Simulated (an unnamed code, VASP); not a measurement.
## Ga13P9O42 (amorphous 59Ga2O3-41P2O5 (mol %)): VASP beside the unnamed code

Aim: how closely do two programs agree when they are given the same cell, functional and k mesh? The cell is taken from a series of runs on this material, whose earlier steps may have relaxed, scaled, displaced or heated it; both programs get it as it stands.

Program: the unnamed code. Level of theory: plane waves, with VASP 6.6.1 beside it; PBE. Results are calculated unless marked as measured.

## 1. The starting structure

The cell holds 128 atoms: 26 Ga, 18 P and 84 O. Cell: a = 11.584 Å, b = 11.584 Å, c = 11.584 Å, α = 90.0°, β = 90.0°, γ = 90.0°. As first built, before any earlier steps moved the atoms or strained the cell (in the runner's words): 128 atoms (26 Fe, 18 P, 84 O) placed at random at 3.33 g/cm^3, melted at 5000 K for 10 ps at fixed volume with the Morse and Coulomb pair potential with partial charges (Pedone, Malavasi, Menziani, Cormack and Segre, J. Phys. Chem. B 110, 11780 (2006)). Quenched from 5000 K to 300 K at 100 K/ps and fixed volume, held 10 ps at zero pressure, then minimised at fixed cell. Then Fe was replaced by Ga and the cell scaled by 1.005 (the potential has no terms for the new elements, so the cell is a start for a DFT relaxation).

## 2. The unnamed code: single point, PBE

The unnamed code runs on its PAW soft_1 files.

With cell and atoms fixed, the geometry can't cause a difference; cores, projectors, grids and the points listed under the comparison can.

input.yaml

```yaml
crystal:
  lattice:
    - [11.58385, 0.0, 0.0]
    - [0.0, 11.58385, 0.0]
    - [0.0, 0.0, 11.58385]
  atoms:
    - { symbol: Ga, position: [0.93866, 0.78147, 0.91516] }
    - { symbol: Ga, position: [0.66676, 0.81885, 0.89713] }
    - { symbol: Ga, position: [0.57389, 0.76427, 0.15371] }
    - { symbol: Ga, position: [0.95537, 0.1979, 0.45512] }
    - { symbol: Ga, position: [0.33719, 0.38005, 0.16969] }
    - { symbol: Ga, position: [0.17288, 0.41281, 0.73797] }
    - { symbol: Ga, position: [0.69861, 0.56368, 0.3574] }
    - { symbol: Ga, position: [0.17327, 0.98127, 0.46351] }
    - { symbol: Ga, position: [0.64647, 0.48009, 0.7167] }
    - { symbol: Ga, position: [0.5382, 0.24546, 0.30335] }
    - { symbol: Ga, position: [0.2427, 0.20389, 0.36661] }
    - { symbol: Ga, position: [0.38918, 0.93841, 0.60036] }
    - { symbol: Ga, position: [0.89379, 0.33193, 0.96677] }
    - { symbol: Ga, position: [0.38545, 0.54928, 0.60942] }
    - { symbol: Ga, position: [0.11899, 0.64894, 0.65742] }
    - { symbol: Ga, position: [0.39547, 0.16685, 0.99262] }
    - { symbol: Ga, position: [0.41894, 0.83449, 0.39586] }
    - { symbol: Ga, position: [0.8672, 0.04549, 0.97505] }
    - { symbol: Ga, position: [0.76084, 0.11246, 0.62066] }
    - { symbol: Ga, position: [0.75611, 0.79316, 0.40191] }
    - { symbol: Ga, position: [0.80183, 0.66708, 0.12851] }
    - { symbol: Ga, position: [0.60109, 0.72549, 0.61139] }
    - { symbol: Ga, position: [0.22279, 0.08885, 0.77139] }
    - { symbol: Ga, position: [0.14879, 0.07408, 0.02273] }
    - { symbol: Ga, position: [0.50226, 0.43708, 0.95817] }
    - { symbol: Ga, position: [0.092, 0.72311, 0.14401] }
    - { symbol: P, position: [0.42886, 0.69485, 0.93716] }
    - { symbol: P, position: [0.58389, 0.01195, 0.42175] }
    - { symbol: P, position: [0.70025, 0.33625, 0.49137] }
    - { symbol: P, position: [0.37096, 0.27603, 0.61337] }
[... 92 atom lines left out ...]
    - { symbol: O, position: [0.67646, 0.67436, 0.47845] }
    - { symbol: O, position: [0.06235, 0.08817, 0.76185] }
    - { symbol: O, position: [0.65612, 0.14111, 0.74301] }
    - { symbol: O, position: [0.58876, 0.39971, 0.83672] }
    - { symbol: O, position: [0.38899, 0.89689, 0.24221] }
    - { symbol: O, position: [0.17945, 0.45221, 0.8997] }
kpoints:
  mp_grid: { grid: [1, 1, 1] }
hamiltonian:
  xc: pbe
  pseudopotentials: { kind: paw, paw: { folder: soft_1 } }
scf:
  occupations: { method: fermi_dirac, width: 0.025 }
output:
  forces: true
  stress: true
  populations: intrinsic
  dos:
    method: { smearing: { sigma: 0.08 } }
    de: 0.1
    projected: { site_lists: { Ga: [Ga], O: [O], P: [P] } }
  eigenvalues: true
```

The run is started by

```
$ dft run input.yaml --threads 4 --pin off --max-ram 15872MiB --backend cpu --events-out ev --progress --plain --runs-dir out
```

Numbers of over 12 decimals in the logs are rounded to 6 here.

The program printed:

```text
Engine: dft, x86_64-unknown-linux-gnu
Pseudopotentials: kind: paw
Pseudopotential: Ga, paw, valence charge 13, recommended cutoff 420 eV (normal), soft_1/Ga.paw
Pseudopotential: P, paw, valence charge 5, recommended cutoff 420 eV (normal), soft_1/P.paw
Pseudopotential: O, paw, valence charge 6, recommended cutoff 420 eV (normal), soft_1/O.paw
Functional definition: PBE
  parameter kappa = 0.804
  parameter beta = 0.066725
  exchange = pbe_x(kappa = kappa, mu = beta*pi^2/3)
  correlation = pbe_c(beta = beta)
Crystal: 128 atoms, lattice volume = 1554.386 Å³
Basis set: ecut = 420 eV, 30551 PW (Γ), exchange–correlation on 160×160×160 points (8 copies of the dense FFT grid, shifted against one another)
Bands: 594, of which v1, the nominal top of the filled ones, is band 466 counted from 1 (465 counted from 0)
Symmetry: 1 space group operations
Space group: P1 (ITA 1), of the structure as read, at distance tolerance 1.2e-4 Å
k-points: 1
Non-local potential: Ga, projectors of the file, l = 0: 2, l = 1: 2, l = 2: 3, l = 3: 1
Non-local potential: P, projectors of the file, l = 0: 2, l = 1: 2, l = 2: 1
Non-local potential: O, projectors of the file, l = 0: 2, l = 1: 2, l = 2: 1
PAW form: soft (Blöchl's): semilocal exchange-correlation on the pseudo side does not see the compensation charge
PAW one-centre angular grid: Ga, 590 points (default); XC on 64 Gauss nodes
PAW one-centre angular grid: P, 110 points (default); XC on 64 Gauss nodes
PAW one-centre angular grid: O, 110 points (default); XC on 64 Gauss nodes
Initial density: superposition of atomic densities (chi_scale 0.1, normalization cell, long waves kept (reshape's long-wave potential 0.85 eV rms))
Initial wavefunctions: pseudopotential atomic-orbital guess
Functional: x = pbe(κ = 0.804, μ = 0.219515), c = pbe(β = 0.066725)
SCF iter   1: F=—  HF=-159727.252433 eV  |F-HF|=—  |Δ(HF+E_count)|=         —  Δρ=1.25e-1  dr2=1.93e2  ethr=3.10e-3  ⟨swp⟩=7.0  Hψ=2571  notcnv=0  defer=50
preconditioner: auto → Resta (q_TF=auto, 2.505 Å⁻¹)  ε∞=3.4  [insulator: Δε(μ)=1.669 eV  Ē_g=18.605 eV  σ=0.025 eV  W_gap=1.00  n_scr=436 (ndim 8)  ℏωp=28.8 eV  f_vac=0.065  D(μ)=0.00/eV (n_scr^D=0)  ε∞_Penn≈3.4]
SCF iter   2: F=—  HF=-159674.235626 eV  |F-HF|=—  |Δ(HF+E_count)|=    5.30e1  Δρ=5.03e-2  dr2=2.61e1  ethr=3.10e-3  ⟨swp⟩=3.0  Hψ=1151  notcnv=0  defer=122
SCF iter   3: F=—  HF=-159665.677476 eV  |F-HF|=—  |Δ(HF+E_count)|=    8.56e0  Δρ=1.85e-2  dr2=5.11e0  ethr=2.80e-3  ⟨swp⟩=4.0  Hψ=1078  notcnv=0  defer=120
SCF iter   4: F=—  HF=-159664.474114 eV  |F-HF|=—  |Δ(HF+E_count)|=    1.20e0  Δρ=6.03e-3  dr2=4.51e-1  ethr=5.49e-4  ⟨swp⟩=5.0  Hψ=877  notcnv=0  defer=120
SCF iter   5: F=—  HF=-159664.598425 eV  |F-HF|=—  |Δ(HF+E_count)|=   1.24e-1  Δρ=4.15e-3  dr2=2.21e-1  ethr=4.84e-5  ⟨swp⟩=3.0  Hψ=1147  notcnv=0  defer=122
SCF iter   6: F=—  HF=-159664.599917 eV  |F-HF|=—  |Δ(HF+E_count)|=   1.49e-3  Δρ=8.03e-4  dr2=1.02e-2  ethr=2.37e-5  ⟨swp⟩=2.0  Hψ=871  notcnv=0  defer=122
SCF iter   7: F=—  HF=-159664.604039 eV  |F-HF|=—  |Δ(HF+E_count)|=   4.12e-3  Δρ=4.70e-4  dr2=3.11e-3  ethr=1.09e-6  ⟨swp⟩=3.0  Hψ=1151  notcnv=0  defer=122
SCF iter   8: F=—  HF=-159664.605015 eV  |F-HF|=—  |Δ(HF+E_count)|=   9.76e-4  Δρ=1.56e-4  dr2=4.00e-4  ethr=3.34e-7  ⟨swp⟩=3.0  Hψ=939  notcnv=0  defer=122
SCF iter   9: F=—  HF=-159664.605670 eV  |F-HF|=—  |Δ(HF+E_count)|=   6.55e-4  Δρ=1.31e-4  dr2=2.15e-4  ethr=4.30e-8  ⟨swp⟩=3.0  Hψ=1018  notcnv=0  defer=122
SCF iter  10: F=—  HF=-159664.605647 eV  |F-HF|=—  |Δ(HF+E_count)|=   2.30e-5  Δρ=2.49e-5  dr2=9.90e-6  ethr=2.31e-8  ⟨swp⟩=2.0  Hψ=939  notcnv=0  defer=122
SCF iter  11: F=—  HF=-159664.605112 eV  |F-HF|=—  |Δ(HF+E_count)|=   5.35e-4  Δρ=1.48e-5  dr2=3.22e-6  ethr=1.06e-9  ⟨swp⟩=3.0  Hψ=955  notcnv=0  defer=122
SCF iter  12: F=—  HF=-159664.605114 eV  |F-HF|=—  |Δ(HF+E_count)|=   2.35e-6  Δρ=8.48e-6  dr2=9.63e-7  ethr=3.46e-10  ⟨swp⟩=3.0  Hψ=969  notcnv=0  defer=122
SCF iter  13: F=—  HF=-159664.605114 eV  |F-HF|=—  |Δ(HF+E_count)|=   2.86e-7  Δρ=2.71e-6  dr2=1.05e-7  ethr=1.03e-10  ⟨swp⟩=3.0  Hψ=1012  notcnv=0  defer=122
SCF iter  14: F=-159664.605114 eV  HF=-159664.605114 eV  |F-HF|=3.93e-9  |Δ(HF+E_count)|=   4.63e-8  Δρ=1.45e-6  dr2=3.01e-8  ethr=1.07e-11  ⟨swp⟩=16.0  Hψ=3756  notcnv=0
SCF 1 converged in 14 iterations: F = -159664.605114 eV  dr2 = 3.01e-8
  greatest PAW one-centre occupation: 0.998 electrons in one spin orbital (limit 2), on the Ga atom at site 11 (counted from 0), in its partial waves of l = 2
SCF converged after 14 iterations
Free energy (F): -159664.605114 eV
Harris-Foulkes:  -159664.605114 eV  (|F-HF|=3.93e-9)
Internal energy: -159664.605114 eV  (E = F + TS)
E sigma→0 (E₀):  -159664.605114 eV
Fermi energy:    6.356881 eV
--- Per-component energies (eV) ---
  E_band       = -3821.107577
  E_kinetic    = 18563.966155
  E_local      = -83382.347274  (includes V_loc(G=0)·N_el)
[...]
P = ⅓ Tr σ = 1.1119 GPa (11.119 kbar)
--- Band table (eV) ---
  k-point 0: bands = [... 462 lower, 4.6798, 4.8161, 4.8623, 5.1564, 7.5573, 8.7009, 8.7160, 8.9713, ... 124 higher]
--- intrinsic populations: 128 sites ---
  site symbol       q [e]
     0     Ga     11.9234
     1     Ga     11.9274
     2     Ga     11.9089
     3     Ga     11.9304
     4     Ga     11.8861
     5     Ga     11.8995
     6     Ga     11.9151
     7     Ga     11.9117
     8     Ga     11.8997
     9     Ga     11.8696
    10     Ga     11.9130
    11     Ga     11.9299
    12     Ga     11.8760
    13     Ga     11.8743
    14     Ga     11.8723
    15     Ga     11.8753
    16     Ga     11.9307
    17     Ga     11.9061
    18     Ga     11.8952
    19     Ga     11.9331
    20     Ga     11.8901
    21     Ga     11.9088
    22     Ga     11.9351
    23     Ga     11.9380
[...]
120      O      6.8067
   121      O      6.7552
   122      O      6.7436
   123      O      6.7962
   124      O      6.7884
   125      O      6.7614
   126      O      6.7934
   127      O      6.8163
  spilling = 0.000000 (of n_electrons = 932.000000)
```

Run time: 35 s. Hardware: 4 threads of Intel Xeon Platinum 8488C (Sapphire Rapids), shared host; peak memory 2.7 GiB.

The column dr2 measures how far the density is from self-consistency, as an energy; F and HF (Harris–Foulkes) agree once it is small.

## 3. VASP: single point, PBE

The same cell, functional, mesh and smearing now go to VASP, with its own data sets.

Lines of VASP's logs that name or quote its potential files are left out.

INCAR

```
SYSTEM = Ga13P9O42
PREC = Accurate
ENCUT = 600
EDIFF = 1E-06
NELM = 120
ISMEAR = -1
SIGMA = 0.025
LREAL = Auto
ALGO = Normal
GGA = PE
NBANDS = 560
LORBIT = 11
LWAVE = .FALSE.
LCHARG = .FALSE.
ISIF = 2
LASPH = .TRUE.
GGA_COMPAT = .FALSE.
EFERMI = MIDGAP
NCORE = 4
```

POSCAR

```
Ga13P9O42
1.0
   11.5838500000      0.0000000000      0.0000000000
    0.0000000000     11.5838500000      0.0000000000
    0.0000000000      0.0000000000     11.5838500000
Ga P O
26 18 84
Direct
    0.9386600000      0.7814700000      0.9151600000
    0.6667600000      0.8188500000      0.8971300000
    0.5738900000      0.7642700000      0.1537100000
    0.9553700000      0.1979000000      0.4551200000
    0.3371900000      0.3800500000      0.1696900000
    0.1728800000      0.4128100000      0.7379700000
    0.6986100000      0.5636800000      0.3574000000
    0.1732700000      0.9812700000      0.4635100000
    0.6464700000      0.4800900000      0.7167000000
    0.5382000000      0.2454600000      0.3033500000
    0.2427000000      0.2038900000      0.3666100000
    0.3891800000      0.9384100000      0.6003600000
    0.8937900000      0.3319300000      0.9667700000
    0.3854500000      0.5492800000      0.6094200000
    0.1189900000      0.6489400000      0.6574200000
    0.3954700000      0.1668500000      0.9926200000
    0.4189400000      0.8344900000      0.3958600000
    0.8672000000      0.0454900000      0.9750500000
    0.7608400000      0.1124600000      0.6206600000
    0.7561100000      0.7931600000      0.4019100000
    0.8018300000      0.6670800000      0.1285100000
    0.6010900000      0.7254900000      0.6113900000
    0.2227900000      0.0888500000      0.7713900000
    0.1487900000      0.0740800000      0.0227300000
    0.5022600000      0.4370800000      0.9581700000
    0.0920000000      0.7231100000      0.1440100000
    0.4288600000      0.6948500000      0.9371600000
    0.5838900000      0.0119500000      0.4217500000
    0.7002500000      0.3362500000      0.4913700000
    0.3709600000      0.2760300000      0.6133700000
[... 92 atom lines left out ...]
    0.6764600000      0.6743600000      0.4784500000
    0.0623500000      0.0881700000      0.7618500000
    0.6561200000      0.1411100000      0.7430100000
    0.5887600000      0.3997100000      0.8367200000
    0.3889900000      0.8968900000      0.2422100000
    0.1794500000      0.4522100000      0.8997000000
```

KPOINTS

```
Automatic mesh
0
Gamma
1 1 1
0 0 0
```

The projector-augmented-wave data sets are Ga_d, P and O (PBE family, release 64).

The run is started by

```
$ mpirun -np 16 vasp_gam
```

The program printed:

```text
[banner, memory and clock lines left out]
running   16 mpi-ranks, on    1 nodes
[...]
LDA part: xc-table for (Slater+PW92), standard interpolation
 POSCAR, INCAR and KPOINTS ok, starting setup
[...]
entering main loop
       N       E                     dE             d eps       ncg     rms          rms(c)
DAV:   1     0.283110585115E+05    0.28311E+05   -0.37346E+05  1120   0.308E+03
DAV:   2     0.640983083535E+04   -0.21901E+05   -0.20830E+05  1120   0.964E+02
DAV:   3    -0.959632451899E+02   -0.65058E+04   -0.61121E+04  1544   0.388E+02
DAV:   4    -0.919102779764E+03   -0.82314E+03   -0.81051E+03  1560   0.145E+02
[...]
DAV:  19    -0.837194026237E+03   -0.90666E-06   -0.20192E-05  1440   0.174E-02    0.426E-03
DAV:  20    -0.837194027586E+03   -0.13490E-05   -0.20906E-05  1144   0.136E-02    0.299E-03
DAV:  21    -0.837194027390E+03    0.19612E-06   -0.16188E-06   856   0.123E-02
   1 F= -.83719403E+03 E0= -.83719403E+03  d E =-.763043E-20
```

Hardware: 16 MPI ranks of Intel Xeon Platinum 8259CL at 2.50GHz (Skylake/Cascade Lake), shared host.

OUTCAR, selected parts (step 3):

```text
  Total       -5.7317673     22.6880936      2.5955060     -8.5196593     -1.6059705      1.3257543
  in kB       -5.9079982     23.3856697      2.6753084     -8.7816078     -1.6553482      1.3665165
  external PRESSURE =       6.7176600 kB  Pullay stress =       0.0000000 kB

 POSITION                                       TOTAL-FORCE (eV/Angst)
 -----------------------------------------------------------------------------------
     10.87330      9.05243     10.60108        -0.163832      0.322960      0.038564
      7.72365      9.48544     10.39222         0.237232      0.073375      0.193554
      6.64786      8.85319      1.78055         0.082681      0.127332     -0.168246
     11.06686      2.29244      5.27204         0.056245     -0.007227      0.017467
[...]
6.76474      5.64412      1.02239         0.162548     -0.054683      0.309744
      6.70184      3.53539      5.17034         0.057745      0.023342     -0.018256
     10.01412      4.86753      9.62965         0.119814      0.165735     -0.068112
     10.52833      2.27032      0.99598         0.084982      0.073079      0.191170
     10.72062      9.22874      8.58097        -0.099157      0.024974     -0.243640
      2.74607      0.40150      3.53481         0.044373     -0.083312     -0.095789
     10.30418      7.66422      4.32761         0.092794     -0.026462      0.034209
      2.83202      1.83870     10.67452         0.072389      0.053168     -0.057274
      4.92696      4.57968      7.18766        -0.159593     -0.165106     -0.094699
[...]
-----------------------------------------------------------------------------------
    total drift:                               -0.012907      0.003169      0.001674

  FREE ENERGIE OF THE ION-ELECTRON SYSTEM (eV)
  ---------------------------------------------------
  free  energy   TOTEN  =      -837.1940273901 eV

  energy  without entropy=     -837.1940273901  energy(sigma->0) =     -837.19402739

[... 3 further parts left out ...]
[key lines of the parts left out:]
E-fermi :   3.5912
```

The run ends at a pressure of 0.67 GPa, with forces up to 1.0 eV/Å.

## 4. Comparison

Known differences besides the potentials themselves: the cutoff is 420 eV in the unnamed code and 600 eV in VASP (PREC = Accurate, projectors in real space). Total energies have different zeros and are not compared.

Both answers:

```
              quantity  unnamed  VASP  difference
        pressure (GPa)    1.11   0.67       +0.44
gap on the k mesh (eV)   2.401  2.359      +0.042
```

Forces on 10 of the 128 atoms, those with the largest forces and the largest differences (eV/Å; atoms numbered as in POSCAR):

```
atom         unnamed x, y, z            VASP x, y, z
 Ga9   -0.356, -0.429, 0.812   -0.362, -0.461, 0.813
Ga18    0.291, -0.351, 0.065    0.267, -0.330, 0.067
Ga24  -0.490, -0.176, -0.068  -0.497, -0.189, -0.093
Ga25   0.470, -0.161, -0.813   0.453, -0.168, -0.839
 P30     0.046, 0.135, 0.063    0.135, 0.123, -0.033
 P33   -0.055, 0.021, -0.365  -0.046, -0.046, -0.387
 O63   0.015, -0.086, -0.080   0.065, -0.151, -0.193
 O93    0.022, 0.007, -0.022     0.050, 0.047, 0.114
 O94   0.080, -0.068, -0.291   0.092, -0.078, -0.403
O121    -0.095, 0.274, 0.058    -0.081, 0.372, 0.065
```

The forces differ by 47 meV/Å r.m.s., which is 36.2 % of the r.m.s. force of 0.130 eV/Å (both taken over all components). A gap on the mesh is an upper bound, since the band edges may lie between its points.

## 5. Outcome

```json
{
 "r.m.s. force difference (single point, PBE)": "47 meV/Å",
 "difference in gap on the k mesh (single point, PBE)": "0.042 eV"
}
```

**Reading.** The r.m.s. force difference is 47 meV/Å (single point, PBE), beyond the 12 meV/Å picked in this series as the mark of a large difference. What causes the difference of the single point, PBE pair stays open here. How closely two codes agree says nothing of how well the functional describes the real material.

[Lines on the potential files, build, host, timing and source positions are cut from VASP's logs without a mark.]

[Logs are printed without paths, hosts, clocks, repeated set-up lines and the standing remarks that a program may print on its own settings, such as how far it seeks lower states.]

[Hosts, paths, dates, database ids (printed as entryN), source tags and the programs' standing remarks are cut or masked in the printed files.]

[VASP runs that did not converge can be left out without a line of their own.]
